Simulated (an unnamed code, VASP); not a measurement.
**Cross-check of B26P27 (V_B) between VASP and the unnamed code**

One calculation is typed for both programs; each brings its own data sets. How far apart do they land? Of the first pair: The cell is taken from a series of runs on this material, whose earlier steps may have relaxed, scaled, displaced or heated it; both programs get it as it stands.

Calculated with the unnamed code; plane waves, with VASP 6.6.1 beside it; r2SCAN.

## 1. The structure

The cell holds 53 atoms: 26 B and 27 P. Its edges and angles: a = 9.767 Å, b = 9.767 Å, c = 9.767 Å, α = 60.0°, β = 60.0°, γ = 60.0°. It derives from BP (BP (F-43m)). Nearest the centre at fractional (0.667, 0.333, 0.667): P37 at 1.92 Å, P46 at 1.94 Å, P38 at 1.94 Å, P40 at 1.95 Å, B21 at 3.24 Å, B23 at 3.24 Å, B15 at 3.24 Å, B3 at 3.24 Å. The cell carries charge −3.

Structure file:

```
B P
1.0
     0.00000    6.90662    6.90662
     6.90662    0.00000    6.90662
     6.90662    6.90662    0.00000
B P
26 27
Direct
  0.99958 0.00063 0.99965
  0.99955 0.00073 0.33392
  0.00170 0.00420 0.66395
  0.00036 0.33212 0.00046
  0.00170 0.33083 0.33729
  0.00164 0.33058 0.66372
  0.00033 0.66733 0.00047
  0.99957 0.66653 0.33381
  0.00036 0.66732 0.66530
  0.33384 0.00072 0.99963
  0.33369 0.00060 0.33381
  0.33375 0.00063 0.66582
  0.33721 0.33083 0.00177
  0.33373 0.33271 0.33383
  0.33796 0.33071 0.66388
  0.33372 0.66651 0.99965
  0.33384 0.66647 0.33391
  0.33729 0.66856 0.66399
  0.66388 0.00415 0.00181
  0.66573 0.00065 0.33385
  0.66377 0.00492 0.66386
  0.66363 0.33057 0.00174
  0.66378 0.33071 0.33801
  0.66521 0.66733 0.00046
  0.66392 0.66860 0.33732
  0.66366 0.66857 0.66372
  0.24865 0.25163 0.24873
  0.24883 0.25165 0.58481
  0.25146 0.25125 0.91544
  0.25015 0.58315 0.25023
  0.25144 0.58227 0.58446
  0.25145 0.58230 0.91548
  0.25013 0.91704 0.25021
  0.24860 0.91550 0.58484
  0.25015 0.91708 0.91627
  0.58470 0.25164 0.24893
  0.58618 0.25316 0.58626
  0.58512 0.25210 0.91047
  0.58439 0.58226 0.25152
  0.58522 0.57726 0.58522
  0.58413 0.58220 0.91534
  0.58472 0.91553 0.24875
  0.58475 0.91572 0.58481
  0.58437 0.91842 0.91541
  0.91537 0.25125 0.25153
  0.91042 0.25210 0.58518
  0.91525 0.25103 0.91534
  0.91542 0.58230 0.25155
  0.91528 0.58220 0.58422
  0.91656 0.58346 0.91664
  0.91618 0.91709 0.25023
  0.91535 0.91840 0.58444
  0.91537 0.91844 0.91543
```

## 2. The unnamed code: single point, r2SCAN, pair 1

The unnamed code runs on its PAW soft_1 files.

A single point takes one fixed geometry, so differences don't come from the geometry; what else differs is listed under the comparison.

Input file input.yaml:

```yaml
crystal:
  checkpoint: "../qm3.relax.run"
  host: checkpoint
total_charge: -3
basis:
  ecutwfc: 500
  xc_grid: 2
hamiltonian:
  xc: r2scan
  pseudopotentials: { kind: paw, paw: { folder: soft_1 } }
kpoints:
  mp_grid: { grid: [2, 2, 2], shift: [0.5, 0.5, 0.5] }
scf:
  occupations: { method: fixed }
  max_iter: 100
output:
  forces: true
  eigenvalues: true
  charged_corrections:
    epsilon: 9.31
    static_epsilon: 9.42
    defect_position: [0.666667, 0.333333, 0.666667]
  eigenstates: { localisation: true }
  populations: true
checkpoint:
  read: "../qm3.relax.run"
  write: "../qm3.point.run"
  compress: false
  write_wavefunctions: false
  write_every: 100000
```

The run is started by

```
> dft run input.yaml --threads 4 --pin off --max-ram 7536MiB --backend cpu --events-out ev --progress --plain --runs-dir out
```

Numbers of over 12 decimals in the logs are rounded to 6 here.

The log of the run:

```text
crystal.checkpoint: the structure is that of <dir>, a `relax` run, at its step 5: its result, under r2scan at a charge of -3 e; 53 atoms read, 0 with a starting moment; crystal.structure_sha256 for this input is
Engine: dft, aarch64-unknown-linux-gnu
Pseudopotentials: kind: paw
Pseudopotential: B, paw, valence charge 3, recommended cutoff 500 eV (meta_gga), soft_1/B.paw
Pseudopotential: P, paw, valence charge 5, recommended cutoff 500 eV (meta_gga), soft_1/P.paw
Functional definition: r2SCAN
  parameter k0 = 0.174
  parameter k1 = 0.065
  parameter a1 = 4.9479
  exchange = r2scan_x(k0 = k0, k1 = k1, a1 = a1)
  correlation = r2scan_c
Crystal: 53 atoms, lattice volume = 658.912 Å³
Basis set: ecut = 500 eV, 16625 PW (Γ), exchange–correlation on 144×144×144 points (8 copies of the dense FFT grid, shifted against one another)
Bands: 161, of which v1, the nominal top of the filled ones, is band 108 counted from 1 (107 counted from 0)
Symmetry: 1 space group operations
Space group: P1 (ITA 1), of the structure as read, at distance tolerance 8.7e-5 Å
k-points: 4 of 8 (time reversal used)
Non-local potential: B, projectors of the file, l = 0: 2, l = 1: 2, l = 2: 1
Non-local potential: P, projectors of the file, l = 0: 2, l = 1: 2, l = 2: 1
PAW form: soft (Blöchl's): semilocal exchange-correlation on the pseudo side does not see the compensation charge
PAW frozen core: B, regenerated for the run's functional (the file was generated under x = pbe(κ = 0.804, μ = 0.219515), c = pbe(β = 0.066725))
PAW frozen core: P, regenerated for the run's functional (the file was generated under x = pbe(κ = 0.804, μ = 0.219515), c = pbe(β = 0.066725))
PAW one-centre angular grid: B, 302 points (default); XC on 223 of its mesh's 2233 points in the sphere
PAW one-centre angular grid: P, 302 points (default); XC on 160 Gauss nodes
Initial density: read from a saved state, or passed on in memory by an earlier SCF of this step, an earlier step, the calling program or the single point that the run made first
Initial wavefunctions: those read from a saved state, or passed on in memory by an earlier step or the calling program
Functional: x = r2scan, c = r2scan; τ floored in thin density (d = 2e-4 eV/Å³)
SCF iter   1: F=—  HF=-24561.580306 eV  |F-HF|=—  |Δ(HF+E_count)|=         —  Δρ=1.93e-6  dr2=2.34e-8  dr2_τ=4.15e-10  ethr=3.43e-11  ⟨swp⟩=3.0  Hψ=1521  notcnv=0
preconditioner: auto → Resta (q_TF=auto, 2.265 Å⁻¹)  ε∞=4.7  [insulator: Δε(μ)=0.687 eV  Ē_g=11.012 eV  n_scr=136 (ndim 8)  ℏωp=21.3 eV  f_vac=0.000  ε∞_Penn≈4.7]
SCF iter   2: F=-24561.580306 eV  HF=-24561.580306 eV  |F-HF|=7.26e-9  |Δ(HF+E_count)|=   1.08e-8  Δρ=1.25e-6  dr2=9.64e-9  dr2_τ=1.46e-10  ethr=1.08e-11  ⟨swp⟩=4.0  Hψ=1253  notcnv=0
SCF 1 converged in 2 iterations: F = -24561.580306 eV  dr2 = 9.64e-9
  greatest PAW one-centre occupation: 0.781 electrons in one spin orbital (limit 2), on the P atom at site 21 (counted from 0), in its partial waves of l = 0
SCF converged after 2 iterations
Free energy (F): -24561.580306 eV
Harris-Foulkes:  -24561.580306 eV  (|F-HF|=7.26e-9)
Internal energy: -24561.580306 eV  (E = F + TS)
E sigma→0 (E₀):  -24561.580306 eV
Fermi energy:    9.534083 eV
--- Per-component energies (eV) ---
  E_band       = 410.548784
  E_kinetic    = 3195.373175
  E_local      = -1755.916967  (includes V_loc(G=0)·N_el)
  E_nonlocal   = 1048.162332
  E_hartree    = 488.583498
  E_xc         = -2717.037116
  E_vxc        = -2913.579214  (∫ρ·V_xc dr)
  E_paw        = -17351.957921  (= ΣΔE_a)
  E_vpaw       = -273.328845  (= ΣTr[D̂ρ^β])
  E_aug_tail   = 0.000002  (compensation charges beyond the density's cutoff)
  E_vtau       = 132.671218  (kinetic-family band-sum trace: ∫τ·v_τ [+ j·A + Jᵃ·Aᵃ] dr)
  E_ewald      = -7465.855071
  E_core_change = -2.932238  (= ΣΔE_core)
  E_smearing   = -0.000000  (= −TS)
  E_closure    = -0.000000  (closes the sum)
  E_deformation_potential = -45.991906  (in the stress; not in F)
  Σ components = -24561.580306   (vs F -24561.580306, Δ=0.00e0)
--- Forces (eV/Å), atoms counted from 1 ---
  atom   1  B     -0.00091145     0.00014151    -0.00209968
  atom   2  P      0.00049572    -0.00047373     0.00178816
  atom   3  B     -0.00446320    -0.00043323     0.00166333
  atom   4  P     -0.00914597     0.00088498    -0.00112535
  atom   5  B      0.00072168    -0.00168916    -0.00946617
  atom   6  P     -0.00555006     0.00521312    -0.00279611
  atom   7  B     -0.00006096    -0.00040420     0.00362883
  atom   8  P      0.00002465     0.00170171     0.00185024
  atom   9  B     -0.00052054    -0.00274270    -0.00068561
  atom  10  P     -0.00962970    -0.00248131     0.00911266
  atom  11  B      0.00588181     0.00000398     0.00098675
  atom  12  P      0.00141575     0.00210391     0.00333162
  atom  13  B     -0.00471912     0.00043439     0.00232582
[...]
atom  39  B     -0.00401199     0.00024447     0.00176402
  atom  40  P      0.00371639    -0.00017841    -0.00225879
  atom  41  B     -0.00330226     0.01252589    -0.00089797
  atom  42  P      0.00183625     0.00698519     0.00040079
  atom  43  B     -0.00122001    -0.00190642     0.00590707
  atom  44  P      0.00383194    -0.00255533     0.00038135
  atom  45  B     -0.00129876     0.00064280     0.01124489
  atom  46  P     -0.00262065    -0.00391388     0.00412004
  atom  47  P      0.00254035    -0.00300937    -0.00048199
  atom  48  B     -0.00511413     0.00199921     0.00271712
  atom  49  P      0.00057844     0.00306885     0.00176774
  atom  50  B     -0.00559484     0.00177420    -0.00066679
  atom  51  P     -0.00357967    -0.00941526     0.00499802
  atom  52  B     -0.00264866     0.00826161    -0.00188897
  atom  53  P      0.00174564     0.00573198    -0.00340789
  max |Σ_I F_I| component: 1.49e-3 eV/Å
--- Charged-cell corrections in eV (Makov–Payne, q = -3.000 e, ε = 9.310 of the electrons, 9.420 with the ions) ---
  F (periodic)     = -24561.580306  (uncorrected; the corrections below are reported, never added to it)
  E_corr1          = +2.310176  (monopole, q²α_M/2εL)
  F Makov-Payne    = n/a  (the rows are of the electrons' constant alone; dft place-levels tells what screens the charge)
  no potential alignment in this run, which stands beside a crystal: run the host's input off dft write-host-input, and read the two finished runs by dft place-levels (neither reads a slab, a wire or a sheet, whose cell leaves a vacuum)
--- Band table (eV) ---
  k-point 0: bands = [... 104 lower, 7.8855, 8.9788, 9.5340, 9.5341, 10.2928, 10.2930, 10.3100, 10.5431, ... 49 higher]
  k-point 1: bands = [... 104 lower, 7.6634, 8.3890, 9.1970, 9.3503, 10.2209, 11.0327, 11.0835, 11.1204, ... 49 higher]
  k-point 2: bands = [... 104 lower, 7.6631, 8.3892, 9.1970, 9.3501, 10.2210, 11.0326, 11.0834, 11.1204, ... 49 higher]
  k-point 3: bands = [... 104 lower, 7.6630, 8.3892, 9.1971, 9.3502, 10.2209, 11.0327, 11.0834, 11.1204, ... 49 higher]
--- Löwdin populations: 53 sites ---
  site symbol       q [e]
     0      B      3.6255
     1      P      4.3663
     2      B      3.6248
     3      P      4.3696
     4      B      3.6309
     5      P      4.3840
     6      B      3.6375
     7      P      4.3832
     8      B      3.6308
     9      P      4.3840
    10      B      3.6313
    11      P      4.3830
    12      B      3.6371
    13      P      4.3839
    14      B      3.6254
    15      P      4.3662
    16      B      3.6375
    17      P      4.3831
    18      B      3.6248
    19      P      4.3694
    20      B      3.6206
    21      P      4.7637
    22      B      3.6217
    23      P      4.7659
[...]
45      P      4.3845
    46      P      4.3881
    47      B      3.6375
    48      P      4.3831
    49      B      3.6307
    50      P      4.3839
    51      B      3.6314
    52      P      4.3829
  spilling = 0.008538 (of n_electrons = 216.000000)
```

The job ended after 24 s (4 threads of Arm Neoverse V1, shared host; peak memory 2.6 GiB).

## 3. VASP: single point, r2SCAN, pair 1

The same cell, functional and mesh now go to VASP, with its own data sets.

Lines of VASP's logs that name or quote its potential files are left out.

Input file INCAR:

```
SYSTEM = B26P27
PREC = Accurate
ENCUT = 460
EDIFF = 1E-06
NELM = 120
ISMEAR = 0
SIGMA = 0.01
LREAL = Auto
ALGO = Normal
METAGGA = R2SCAN
LASPH = .TRUE.
NELECT = 216
NBANDS = 152
LORBIT = 11
LWAVE = .FALSE.
LCHARG = .FALSE.
ISIF = 2
ISYM = 0
GGA_COMPAT = .FALSE.
EFERMI = MIDGAP
LMIXTAU = .TRUE.
KPAR = 4
```

Input file POSCAR:

```
B26P27
1.0
    0.0000000000      6.9066245691      6.9066245691
    6.9066245691      0.0000000000      6.9066245691
    6.9066245691      6.9066245691      0.0000000000
B P
26 27
Direct
    0.9995842238      0.0006334574      0.9996515592
    0.9995505035      0.0007301162      0.3339184529
    0.0017006589      0.0041991498      0.6639468284
    0.0003596291      0.3321234646      0.0004606178
    0.0017006281      0.3308257163      0.3372865224
    0.0016429363      0.3305753046      0.6637207785
    0.0003328214      0.6673274093      0.0004670648
    0.9995720374      0.6665349829      0.3338054147
    0.0003648989      0.6673244255      0.6653046873
    0.3338445172      0.0007172653      0.9996316663
    0.3336940711      0.0006025650      0.3338126861
    0.3337497316      0.0006298469      0.6658225849
    0.3372138973      0.3308256873      0.0017655595
    0.3337250217      0.3327070356      0.3338251234
    0.3379561909      0.3307118249      0.6638780247
    0.3337176182      0.6665145267      0.9996454964
    0.3338358947      0.6664708987      0.3339068683
    0.3372908340      0.6685596098      0.6639943729
    0.6638848133      0.0041455133      0.0018113838
    0.6657318959      0.0006541065      0.3338452948
    0.6637661593      0.0049152322      0.6638578973
    0.6636310807      0.3305652597      0.0017404427
    0.6637820124      0.3307069967      0.3380086807
    0.6652100598      0.6673291343      0.0004594573
    0.6639180784      0.6685961822      0.3373175522
    0.6636625737      0.6685744343      0.6637199916
    0.2486481750      0.2516278300      0.2487349393
    0.2488267443      0.2516500485      0.5848107552
    0.2514563001      0.2512490887      0.9154437026
    0.2501451987      0.5831514459      0.2502310764
    0.2514423014      0.5822742542      0.5844578810
    0.2514476535      0.5823031996      0.9154825473
    0.2501325818      0.9170448530      0.2502119289
    0.2485970801      0.9154956352      0.5848430593
    0.2501506094      0.9170820468      0.9162748136
    0.5847015380      0.2516395051      0.2489256993
    0.5861779370      0.2531567117      0.5862605720
    0.5851220674      0.2520958850      0.9104659063
    0.5843868213      0.5822636716      0.2515213382
    0.5852178174      0.5772621624      0.5852190342
    0.5841297899      0.5821963377      0.9153417901
    0.5847192787      0.9155326463      0.2487543336
    0.5847527238      0.9157225183      0.5848127052
    0.5843678501      0.9184180443      0.9154139640
    0.9153667185      0.2512459635      0.2515257411
    0.9104227766      0.2520953357      0.5851839487
    0.9152533283      0.2510296054      0.9153352872
    0.9154201333      0.5823001065      0.2515511283
    0.9152835044      0.5822032229      0.5842157541
    0.9165604423      0.5834575229      0.9166435888
    0.9161772786      0.9170943718      0.2502300833
    0.9153512464      0.9184006738      0.5844412204
    0.9153725881      0.9184433219      0.9154273465
```

Input file KPOINTS:

```
Points of the shifted mesh
8
Reciprocal
 0.2500000000  0.2500000000  0.2500000000 1
 0.2500000000  0.2500000000  0.7500000000 1
 0.2500000000  0.7500000000  0.2500000000 1
 0.2500000000  0.7500000000  0.7500000000 1
 0.7500000000  0.2500000000  0.2500000000 1
 0.7500000000  0.2500000000  0.7500000000 1
 0.7500000000  0.7500000000  0.2500000000 1
 0.7500000000  0.7500000000  0.7500000000 1
```

Potentials, in the order of the species: B and P (PBE family, release 64).

The run is started by

```
> mpirun -np 8 vasp_std
```

The log of the run:

```text
[banner, memory and clock lines left out]
running    8 mpi-ranks, on    1 nodes
[...]
|                                                                             |
|           W    W    AA    RRRRR   N    N  II  N    N   GGGG   !!!           |
|           W    W   A  A   R    R  NN   N  II  NN   N  G    G  !!!           |
|           W    W  A    A  R    R  N N  N  II  N N  N  G       !!!           |
|           W WW W  AAAAAA  RRRRR   N  N N  II  N  N N  G  GGG   !            |
|           WW  WW  A    A  R   R   N   NN  II  N   NN  G    G                |
|           W    W  A    A  R    R  N    N  II  N    N   GGGG   !!!           |
|                                                                             |
|     For optimal performance we recommend to set                             |
|       NCORE = 2 up to number-of-cores-per-socket                            |
|     NCORE specifies how many cores store one orbital (NPAR=cpu/NCORE).      |
|     This setting can greatly improve the performance of VASP for DFT.       |
[...]
DAV:   5    -0.483066754804E+03   -0.36475E-01   -0.36386E-01  3016   0.117E+00BRMIX: very serious problems
 the old and the new charge density differ
 old charge density:   213.00000 new  216.00000
BRMIX: very serious problems
 the old and the new charge density differ
 old charge density:   213.00000 new  216.00000
BRMIX: very serious problems
 the old and the new charge density differ
 old charge density:   213.00000 new  216.00000
BRMIX: very serious problems
 the old and the new charge density differ
 old charge density:   213.00000 new  216.00000
    0.384E+01
DAV:   6    -0.453657743751E+03    0.29409E+02   -0.24493E+01  2792   0.106E+01    0.238E+01
DAV:   7    -0.425698388719E+03    0.27959E+02   -0.67570E+00  3064   0.627E+00    0.547E+00
DAV:   8    -0.431012805630E+03   -0.53144E+01   -0.98322E+00  2608   0.739E+00    0.320E+00
DAV:   9    -0.432585606077E+03   -0.15728E+01   -0.10907E+00  2688   0.298E+00    0.268E+00
[...]
DAV:  21    -0.432594729460E+03    0.27513E-05   -0.20699E-07  1408   0.155E-03    0.968E-03
DAV:  22    -0.432594734127E+03   -0.46665E-05   -0.16786E-06  1672   0.395E-03    0.532E-03
DAV:  23    -0.432594734144E+03   -0.17521E-07   -0.29274E-07  1408   0.141E-03
   1 F= -.43259473E+03 E0= -.43259473E+03  d E =0.000000E+00
```

Parts of OUTCAR (step 3):

```text
  Total        4.1503650      4.1681072      4.1533317     -1.2023160     -1.2045367     -1.2061131
  in kB       10.0918162     10.1349571     10.0990299     -2.9234904     -2.9288901     -2.9327232
  external PRESSURE =      10.1086011 kB  Pullay stress =       0.0000000 kB

 POSITION                                       TOTAL-FORCE (eV/Angst)
 -----------------------------------------------------------------------------------
      6.90859     13.80797      6.90813        -0.000709     -0.001314     -0.001963
      2.31129      9.20977      6.90856        -0.001981      0.000083      0.001942
      4.61463      4.59738      0.04075         0.006039     -0.006647     -0.006880
      2.29703      0.00567      2.29634         0.000812      0.000299      0.004253
      4.61440      2.34126      2.29663         0.004390     -0.000456     -0.005089
      6.86723      4.59542      2.29451         0.004577     -0.004817     -0.003920
      4.61221      0.00552      4.61128        -0.004816      0.001589      0.002204
      6.90898      9.20914     11.50718        -0.004751     -0.000525     -0.002266
      9.20397      4.59753      4.61148         0.002059      0.005237     -0.001215
      6.90903      9.20982      2.31069         0.003539     -0.000431     -0.000174
      2.30968      4.61022      2.30886         0.001111      0.001403      0.001219
      4.60294      6.90367      2.30943         0.001358     -0.001833     -0.000906
      2.29708      2.34120      4.61390        -0.003841      0.001136      0.003643
      4.60349      4.61052      4.60280        -0.002368     -0.001118     -0.003209
[...]
-----------------------------------------------------------------------------------
    total drift:                               -0.003008     -0.024886     -0.004867

  FREE ENERGIE OF THE ION-ELECTRON SYSTEM (eV)
  ---------------------------------------------------
  free  energy   TOTEN  =      -432.5947341443 eV

  energy  without entropy=     -432.5947341443  energy(sigma->0) =     -432.59473414

[... 2 further parts left out ...]
```

The run ends at a pressure of 1.01 GPa, with forces up to 0.045 eV/Å.

## 4. Differences

Known differences besides the potentials themselves: VASP keeps PBE cores, the unnamed code makes them for the functional; fixed occupations in the unnamed code, narrow Gaussian smearing in VASP; the cutoff is 500 eV in the unnamed code and 460 eV in VASP (PREC = Accurate, projectors in real space). Total energies have different zeros and are not compared.

Both answers:

```
              quantity  unnamed  VASP  difference
gap on the k mesh (eV)   0.687  0.709      -0.022
```

The largest component of a force difference here is 29 meV/Å. A gap on the mesh is an upper bound, since the band edges may lie between its points. The cell carries a charge of -3 e against a uniform background, so its pressure also hangs on how the neutralising background is counted, and in a defect's cell a gap may be the spacing between its levels.

(Continued in part 2 of 3.)

[Lines on the potential files, build, host, timing and source positions are cut from VASP's logs without a mark.]

[Logs are printed without paths, hosts, clocks, repeated set-up lines and the standing remarks that a program may print on its own settings, such as how far it seeks lower states.]

[Hosts, paths, dates, database ids (printed as entryN), source tags and the programs' standing remarks are cut or masked in the printed files.]

[VASP runs that did not converge can be left out without a line of their own.]
